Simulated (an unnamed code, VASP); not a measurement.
## Cross-check of SnSe2 between VASP and the unnamed code

One calculation is typed for both programs; each brings its own data sets. How far apart do they land? The structure shown is the end of the unnamed-code relaxation below.

Method: plane waves, with VASP 6.6.1 beside it; PBE, in the unnamed code.

### Step 1. The starting structure

The cell holds 3 atoms: 1 Sn and 2 Se. Cell: a = 3.869 Å, b = 3.869 Å, c = 29.639 Å, α = 90.0°, β = 90.0°, γ = 120.0°. Vacuum lies along c. The height across the vacuum is the one that the program set for its solve, not the one typed.

### Step 2. The unnamed code: relaxation, PBE

The unnamed code runs on its default PAW (the set named soft_2) files.

This run makes the geometry at which the two programs are then compared.

Input file input.yaml:

```yaml
crystal:
  lattice:
    - [3.368924, 0.0, 0.0]
    - [-1.684462, 2.91757377, 0.0]
    - [0.0, 0.0, 19.0644416]
  atoms:
    - { symbol: Sn, position: [0.33333333, 0.66666667, 0.5] }
    - { symbol: Se, position: [0.0, 0.0, 0.5765731] }
    - { symbol: Se, position: [0.66666667, 0.33333333, 0.4234269] }
  periodic: [true, true, false]
kpoints:
  mp_grid: { grid: [9, 9, 1] }
scf:
  occupations: { method: fermi_dirac, width: 0.05 }
hamiltonian:
  xc: pbe
  pseudopotentials: { kind: paw }
output:
  forces: true
  stress: true
relax:
  f_tol: 0.02
  max_steps: 50
  cell: {}
```

Started as:

```console
$ dft run input.yaml --threads 4 --pin off --max-ram 8192MiB --backend cpu --events-out ev --progress --plain --runs-dir out
```

Numbers of over 12 decimals in the logs are rounded to 6 here.

The program printed:

```text
Warning: crystal.periodic: the lattice vector that does not repeat stood 0.000° off the slab's normal, 19.064 Å along it as the deck builds it. The run solves the slab on a vector along the normal, 29.639 Å long, with every atom where it was (on the deck's vector they left 16.14 Å outside them, and the widest stretch free of ions among them is 1.46 Å). A fractional position that the run reports is one of the run's ce [...]
crystal.periodic: the lattice vector that does not repeat stood 0.000° off the slab's normal, 19.064 Å along it as the deck builds it. The run solves the slab on a vector along the normal, 29.639 Å long, with every atom where it was (on the deck's vector they left 16.14 Å outside them, and the widest stretch free of ions among them is 1.46 Å). A fractional position that the run reports is one of the run's cell, which [...]
Engine: dft, x86_64-unknown-linux-gnu
Pseudopotentials: kind: paw
Pseudopotential: Sn, paw, valence charge 14, recommended cutoff 420 eV (normal), Sn.paw
Pseudopotential: Se, paw, valence charge 16, recommended cutoff 420 eV (normal), Se.paw
Functional definition: PBE
  parameter kappa = 0.804
  parameter beta = 0.066725
  exchange = pbe_x(kappa = kappa, mu = beta*pi^2/3)
  correlation = pbe_c(beta = beta)
Crystal: 3 atoms, lattice volume = 291.327 Å³
Basis set: ecut = 420 eV, 5751 PW (Γ), exchange–correlation on 48×48×400 points (8 copies of the dense FFT grid, shifted against one another)
Bands: 28, of which v1, the nominal top of the filled ones, is band 23 counted from 1 (22 counted from 0)
Symmetry: 12 space group operations
Space group: P-3m1 (ITA 164), of the structure as read, at distance tolerance 6.6e-5 Å
k-points: 12 of 81
Non-local potential: Sn, projectors of the file, l = 0: 2, l = 1: 2, l = 2: 2, l = 3: 2
Non-local potential: Se, projectors of the file, l = 0: 2, l = 1: 2, l = 2: 3, l = 3: 1
PAW form: soft (Blöchl's): semilocal exchange-correlation on the pseudo side does not see the compensation charge
PAW one-centre angular grid: Sn, 590 points (default); XC on 64 Gauss nodes
PAW one-centre angular grid: Se, 590 points (default); XC on 64 Gauss nodes
Initial density: superposition of atomic densities (neutral atoms: chi_scale 0, normalization atom), corrected by the library's trained network
Initial wavefunctions: pseudopotential atomic-orbital guess
Functional: x = pbe(κ = 0.804, μ = 0.219515), c = pbe(β = 0.066725)
SCF iter   1: F=—  HF=-16960.543600 eV  |F-HF|=—  |Δ(HF+E_count)|=         —  Δρ=8.39e-4  dr2=3.75e-3  ethr=1.77e-3  ⟨swp⟩=15.8  Hψ=2616  notcnv=0
preconditioner: auto → Resta (q_TF=auto, 2.006 Å⁻¹)  ε∞=1.4  [insulator: Δε(μ)=1.004 eV  Ē_g=17.360 eV  σ=0.050 eV  W_gap=1.00  n_scr=18 (ndim 8)  ℏωp=11.1 eV  f_vac=0.776  D(μ)=0.00/eV (n_scr^D=0)  ε∞_Penn≈1.4  vacuum switching on, ρ_ref=2.2e-2 e/Å³]
[...]
SCF iter   6: F=—  HF=-16963.384749 eV  |F-HF|=—  |Δ(HF+E_count)|=   2.80e-6  Δρ=7.10e-7  dr2=1.59e-9  ethr=6.60e-11  ⟨swp⟩=3.8  Hψ=730  notcnv=0
SCF iter   7: F=—  HF=-16963.384750 eV  |F-HF|=—  |Δ(HF+E_count)|=   9.12e-8  Δρ=1.60e-7  dr2=9.69e-11  ethr=3.45e-12  ⟨swp⟩=2.7  Hψ=495  notcnv=0
SCF iter   8: F=-16963.384750 eV  HF=-16963.384750 eV  |F-HF|=6.69e-10  |Δ(HF+E_count)|=   8.72e-9  Δρ=1.95e-8  dr2=1.65e-12  ethr=1.00e-12  ⟨swp⟩=9.0  Hψ=1858  notcnv=0
SCF 7 converged in 8 iterations: F = -16963.384750 eV  dr2 = 1.65e-12
relax step   7: F+E_penalty+E_count = -16963.38474952 eV  Δ(F+E_penalty+E_count) = -1.236e-2 eV  max|allowed force component| = 2.992e-3 eV/Å  Δτ_max = 0.0000 Å  P = +0.199 N/m  Ω = 382.031 Å³  fix = [c, alpha, beta]  reactions: c +0.000 N/m  stress off target by 1.99e-1 N/m on what of the cell is left free  SCF on the basis re-selected at this cell (its energy is not comparable with the rows above)  (8 SCF iters)
[...]
relax step   8: F+E_penalty+E_count = -16963.38506239 eV  Δ(F+E_penalty+E_count) = -3.129e-4 eV  max|allowed force component| = 2.172e-2 eV/Å  Δτ_max = 0.0057 Å  P = +0.055 N/m  Ω = 383.906 Å³  energy of the carried Pulay correction = -7.995e-5 eV  fix = [c, alpha, beta]  reactions: c +0.000 N/m  (4 SCF iters, dr2 threshold 5.96e-8 eV, accepted)
[...]
relax step   9: F+E_penalty+E_count = -16963.38508264 eV  Δ(F+E_penalty+E_count) = -2.026e-5 eV  max|allowed force component| = 1.229e-2 eV/Å  Δτ_max = 0.0031 Å  P = -0.035 N/m  Ω = 384.304 Å³  energy of the carried Pulay correction = -9.703e-5 eV  fix = [c, alpha, beta]  reactions: c -0.000 N/m  (4 SCF iters, dr2 threshold 2.95e-8 eV, accepted)
[...]
relax step  10: F+E_penalty+E_count = -16963.38518681 eV  Δ(F+E_penalty+E_count) = -1.042e-4 eV  max|allowed force component| = 1.233e-2 eV/Å  Δτ_max = 0.0000 Å  P = -0.036 N/m  Ω = 384.304 Å³  fix = [c, alpha, beta]  reactions: c -0.000 N/m  stress off target by 3.57e-2 N/m on what of the cell is left free  SCF on the basis re-selected at this cell (its energy is not comparable with the rows above)  (7 SCF iters)
basis re-selected at this cell: Δ(F+E_penalty+E_count) = -1.042e-4 eV, ΔP = -0.000 N/m vs the last step (what re-selecting the basis moved, of the pressure what is left beyond the Pulay correction that the steps carried, after the strain that the cell walked since its last selection, with what the two solves' SCF thresholds leave and, on support functions, any second-order correction that the steps lacked; it is no m [...]
SCF converged after 7 iterations
Free energy (F): -16963.385187 eV
Harris-Foulkes:  -16963.385187 eV  (|F-HF|=3.24e-9)
Internal energy: -16963.385150 eV  (E = F + TS)
E sigma→0 (E₀):  -16963.385168 eV
Entropy (-TS):   -0.000037 eV (-0.012 meV/atom)
Fermi energy:    -5.618179 eV
--- Per-component energies (eV) ---
  E_band       = -1499.550364
  E_kinetic    = 422.894495
  E_local      = -91194.004813  (includes V_loc(G=0)·N_el)
  E_nonlocal   = -1222.396209
  E_hartree    = 45354.434538
  E_xc         = -588.752415
  E_vxc        = -289.831906  (∫ρ·V_xc dr)
  E_paw        = -7963.815135  (= ΣΔE_a)
  E_vpaw       = 74.919939  (= ΣTr[D̂ρ^β])
  E_aug_tail   = -0.001200  (compensation charges beyond the density's cutoff)
  E_ewald      = 38228.255588
  E_smearing   = -0.000037  (= −TS)
  E_closure    = 0.000000  (closes the sum)
  Σ components = -16963.385187   (vs F -16963.385187, Δ=0.00e0)
--- Forces (eV/Å), atoms counted from 1 ---
  atom   1  Sn     0.00000000    -0.00000000     0.00000000
  atom   2  Se     0.00000000    -0.00000000    -0.01232702
  atom   3  Se     0.00000000     0.00000000     0.01232702
  max |Σ_I F_I| component: 4.21e-30 eV/Å
--- 2D stress c σ (N/m, compression-positive) ---
       -0.035668      -0.000000      -0.000000
       -0.000000      -0.035668       0.000000
       -0.000000       0.000000      -0.000000
  P = ½ c Tr σ = -0.0357 N/m
--- Relaxed structure (8 steps of the walk, 8 accepted, 2 SCFs on fresh bases) ---
  F+E_penalty+E_count = -16963.38518681 eV   max|allowed force component| = 1.233e-2 eV/Å   (the final SCF, on the basis selected at the relaxed cell)
  cell:  # Å, volume = 384.3045 Å³
    - [3.869354, 0.0, 0]
    - [-1.934677, 3.350959, 0]
    - [0, 0, 29.639294]
  atoms:
    - { symbol: Sn, position: [0.333333, 0.666667, 0.321608] }
    - { symbol: Se, position: [-5.186588599962572e-18, 0, 0.375459] }
    - { symbol: Se, position: [0.666667, 0.333333, 0.267756] }
```

Wall time 21 s (4 threads of AMD EPYC 7R43 (Zen 3), shared host); peak memory 0.79 GiB.

In the SCF lines HF is the Harris–Foulkes energy and dr2 the Hartree energy of the density residual, in eV; the loop may stop once dr2 is under the threshold and the program's other checks hold. Hψ counts applications of the Hamiltonian.

### Step 3. VASP: single point, PBE

The same cell, functional, mesh and smearing now go to VASP, with its own data sets.

Lines of VASP's logs that name or quote its potential files are left out.

Input file INCAR:

```
SYSTEM = SnSe2
PREC = Accurate
ENCUT = 400
EDIFF = 1E-06
NELM = 120
ISMEAR = -1
SIGMA = 0.05
LREAL = .FALSE.
ALGO = Normal
GGA = PE
NBANDS = 19
LORBIT = 11
LWAVE = .FALSE.
LCHARG = .FALSE.
ISIF = 2
LDIPOL = .TRUE.
IDIPOL = 3
DIPOL = 0.5 0.5 0.322
LVHAR = .TRUE.
LASPH = .TRUE.
GGA_COMPAT = .FALSE.
EFERMI = MIDGAP
NELMDL = -8
KPAR = 2
```

Input file POSCAR:

```
SnSe2
1.0
    3.8693540895      0.0000000000      0.0000000000
   -1.9346770448      3.3509589378      0.0000000000
    0.0000000000      0.0000000000     29.6392935723
Sn Se
1 2
Direct
    0.3333333333      0.6666666667      0.3216075571
    0.0000000000      0.0000000000      0.3754591317
    0.6666666667      0.3333333333      0.2677559825
```

Input file KPOINTS:

```
Automatic mesh
0
Gamma
9 9 1
0 0 0
```

PAW data sets: Sn_d and Se (PBE family, release 64).

Started as:

```console
$ mpirun -np 2 vasp_std
```

The program printed:

```text
[banner, memory and clock lines left out]
running    2 mpi-ranks, on    1 nodes
 distrk:  each k-point on    1 cores,    2 groups
 distr:  one band on    1 cores,    1 groups

 POSCAR found type information on POSCAR SnSe
 POSCAR found :  2 types and       3 ions
 LDA part: xc-table for (Slater+PW92), standard interpolation
 POSCAR, INCAR and KPOINTS ok, starting setup
 FFT: planning ... GRIDC
 FFT: planning ... GRID_SOFT
 FFT: planning ... GRID
 WAVECAR not read
 entering main loop
       N       E                     dE             d eps       ncg     rms          rms(c)
DAV:   1     0.164935807285E+03    0.16494E+03   -0.93470E+03   552   0.836E+02
DAV:   2     0.710703380955E+01   -0.15783E+03   -0.15396E+03   613   0.210E+02
DAV:   3    -0.116116930976E+02   -0.18719E+02   -0.18614E+02   564   0.837E+01
DAV:   4    -0.121319095529E+02   -0.52022E+00   -0.51953E+00   620   0.173E+01
DAV:   5    -0.121421763247E+02   -0.10267E-01   -0.10266E-01   667   0.240E+00
DAV:   6    -0.121423754321E+02   -0.19911E-03   -0.19911E-03   628   0.254E-01
DAV:   7    -0.121423784719E+02   -0.30398E-05   -0.30401E-05   694   0.345E-02
DAV:   8    -0.121423785458E+02   -0.73900E-07   -0.73782E-07   556   0.457E-03    0.468E+00
DAV:   9    -0.118805703963E+02    0.26181E+00   -0.60182E-01   696   0.779E+00    0.304E+00
DAV:  10    -0.118662705606E+02    0.14300E-01   -0.22347E-01   540   0.305E+00    0.521E-01
DAV:  11    -0.118625360051E+02    0.37346E-02   -0.25124E-02   579   0.157E+00    0.282E-01
DAV:  12    -0.118628526339E+02   -0.31663E-03   -0.23787E-03   523   0.311E-01    0.602E-02
DAV:  13    -0.118628531948E+02   -0.56095E-06   -0.13892E-04   662   0.109E-01    0.309E-02
DAV:  14    -0.118628680238E+02   -0.14829E-04   -0.88034E-05   563   0.475E-02    0.962E-03
DAV:  15    -0.118628881783E+02   -0.20155E-04   -0.42912E-06   517   0.115E-02    0.849E-03
DAV:  16    -0.118629737229E+02   -0.85545E-04   -0.17741E-05   466   0.136E-02    0.396E-03
DAV:  17    -0.118630348380E+02   -0.61115E-04   -0.55988E-06   470   0.719E-03    0.460E-03
DAV:  18    -0.118630675516E+02   -0.32714E-04   -0.19272E-06   482   0.605E-03    0.171E-03
DAV:  19    -0.118630815304E+02   -0.13979E-04   -0.20950E-07   507   0.283E-03    0.632E-04
DAV:  20    -0.118630881076E+02   -0.65773E-05   -0.14932E-07   490   0.135E-03    0.883E-04
DAV:  21    -0.118630917678E+02   -0.36602E-05   -0.83661E-08   483   0.162E-03    0.210E-04
DAV:  22    -0.118630931798E+02   -0.14121E-05   -0.24177E-08   475   0.649E-04    0.259E-04
DAV:  23    -0.118630941450E+02   -0.96511E-06   -0.11500E-08   432   0.365E-04
   1 F= -.11863094E+02 E0= -.11863075E+02  d E =-.378338E-04
```

Hardware: 2 MPI ranks of Intel Xeon Platinum 8375C at 2.90GHz (Ice Lake), shared host.

OUTCAR, selected parts (step 3):

```text
ion  position               nearest neighbor table
   1  0.333  0.667  0.322-   3 2.75   2 2.75   3 2.75   2 2.75   2 2.75   3 2.75
   2  0.000  0.000  0.375-   1 2.75   1 2.75   1 2.75
   3  0.667  0.333  0.268-   1 2.75   1 2.75   1 2.75

  LATTYP: Found a hexagonal cell.
 ALAT       =     3.8693540895
 C/A-ratio  =     7.6600106598

 Subroutine GETGRP returns: Found 12 space group operations
 (whereof  6 operations were pure point group operations)

The static configuration has the point symmetry C_3v.
 The point group associated with its full space group is D_3d.

 Found     12 irreducible k-points:

   k-points           NKPTS =     12   k-points in BZ     NKDIM =     12   number of bands    NBANDS=     19

   dimension x,y,z NGX =    28 NGY =   28 NGZ =  196
   dimension x,y,z NGXF=    56 NGYF=   56 NGZF=  392

   ENCUT  =  400.0 eV  29.40 Ry    5.42 a.u.   6.31  6.31 48.33*2*pi/ulx,y,z

   NELECT =      26.0000    total number of electrons

 k-points in reciprocal lattice and weights: Automatic mesh
   0.00000000  0.00000000  0.00000000       0.012
   0.11111111  0.00000000  0.00000000       0.074
   0.22222222 -0.00000000  0.00000000       0.074
   0.33333333  0.00000000  0.00000000       0.074
   0.44444444 -0.00000000  0.00000000       0.074
   0.11111111  0.11111111  0.00000000       0.074
   0.22222222  0.11111111  0.00000000       0.148
   0.33333333  0.11111111  0.00000000       0.148
   0.44444444  0.11111111  0.00000000       0.074
   0.22222222  0.22222222  0.00000000       0.074
   0.33333333  0.22222222  0.00000000       0.148
   0.33333333  0.33333333  0.00000000       0.025

 dipolmoment           0.000000      0.000000      0.000000 electrons x Angstroem

 average (electrostatic) potential at core
       1-110.7491       2 -61.3839       3 -61.3839

 E-fermi :  -3.5927

 k-point     1 :       0.0000    0.0000    0.0000
  band No.  band energies     occupation
    ...
      9      -5.0529      2.00000
     10      -4.4832      2.00000
     11      -4.4832      2.00000
     12      -4.1037      1.99993
     13      -4.1037      1.99993
     14      -2.5256      0.00000
     15      -0.9746      0.00000
     16       0.5437      0.00000
     17       0.5437      0.00000
     18       1.6275      0.00000
    ...

 k-point     2 :       0.1111    0.0000    0.0000
  band No.  band energies     occupation
    ...
      9      -5.4319      2.00000
     10      -5.0040      2.00000
     11      -4.8406      2.00000
     12      -4.6714      2.00000
     13      -4.0215      1.99962
     14      -1.9870      0.00000
     15      -0.3652      0.00000
     16       0.4217      0.00000
     17       0.8097      0.00000
     18       1.7674      0.00000
    ...

 k-point     3 :       0.2222   -0.0000    0.0000
  band No.  band energies     occupation
    ...
      9      -6.7336      2.00000
     10      -5.6414      2.00000
     11      -5.4059      2.00000
     12      -4.8232      2.00000
     13      -4.0784      1.99988
     14      -2.0611      0.00000
     15      -0.0527      0.00000
     16       1.3134      0.00000
     17       1.3246      0.00000
     18       2.0334      0.00000
    ...

  Total       -0.0220907     -0.0220907     -0.0265792      0.0000000      0.0000000     -0.0000000
  in kB       -0.0920969     -0.0920969     -0.1108096      0.0000000      0.0000000     -0.0000000
  external PRESSURE =      -0.0983345 kB  Pullay stress =       0.0000000 kB

  energy-cutoff  :      400.00
  volume of cell :      384.30
      direct lattice vectors                 reciprocal lattice vectors
     3.869354089  0.000000000  0.000000000     0.258441067  0.149211020  0.000000000
    -1.934677045  3.350958938  0.000000000     0.000000000  0.298422039  0.000000000
     0.000000000  0.000000000 29.639293572     0.000000000  0.000000000  0.033738996

 POSITION                                       TOTAL-FORCE (eV/Angst)
 -----------------------------------------------------------------------------------
     -0.00000      2.23397      9.53222        -0.000000      0.000000     -0.000000
      0.00000      0.00000     11.12834         0.000000     -0.000000      0.000365
      1.93468      1.11699      7.93610         0.000000      0.000000     -0.000365
 -----------------------------------------------------------------------------------
    total drift:                               -0.000001      0.000000     -0.000092

  FREE ENERGIE OF THE ION-ELECTRON SYSTEM (eV)
  ---------------------------------------------------
  free  energy   TOTEN  =       -11.8630941450 eV

  energy  without entropy=      -11.8630563111  energy(sigma->0) =      -11.86307523

 vacuum level on the upper side and lower side of the slab         2.028         2.028

 total charge
# of ion       s       p       d       tot
------------------------------------------
    1        1.060   0.984  10.085  12.129
    2        1.483   2.298   0.023   3.804
    3        1.483   2.298   0.023   3.804
--------------------------------------------------
tot          4.025   5.579  10.131  19.736

[... 3 further parts left out ...]
```

### Step 4. Comparison

Known differences besides the potentials themselves: the unnamed code cuts the interaction across the vacuum, VASP repeats the sheet with a dipole correction (LDIPOL); the data sets hold 46 valence electrons in the unnamed code (on its default PAW (the set named soft_2) files) and 26 in VASP; the cutoff is 420 eV in the unnamed code and 400 eV in VASP. Total energies have different zeros and are not compared.

Compared:

```tsv
quantity	unnamed code	VASP	difference
gap on the k mesh (eV)	0.843	0.841	+0.003
```

The largest component of a force difference here is 13 meV/Å. A gap on the mesh is an upper bound, since the band edges may lie between its points. Where the cell holds vacuum, a pressure given here is an average over it and none of the material.

### Step 5. Results

```yaml
difference_in_gap_on_the_k_mesh_single_point_pbe: 0.0026 eV
```

In words: The difference in gap on the k mesh is 0.0026 eV (single point, PBE), within the 0.08 eV picked in this series as the mark of a large difference. The data sets hold unlike numbers of valence electrons (46 in the unnamed code and 26 in VASP), so part of the differences may come from the potentials. How closely two codes agree says nothing of how well the functional describes the real material.

[Lines on the potential files, build, host, timing and source positions are cut from VASP's logs without a mark.]

[Logs are printed without paths, hosts, clocks, repeated set-up lines and the standing remarks that a program may print on its own settings, such as how far it seeks lower states.]

[Hosts, paths, dates, database ids (printed as entryN), source tags and the programs' standing remarks are cut or masked in the printed files.]

[VASP runs that did not converge can be left out without a line of their own.]
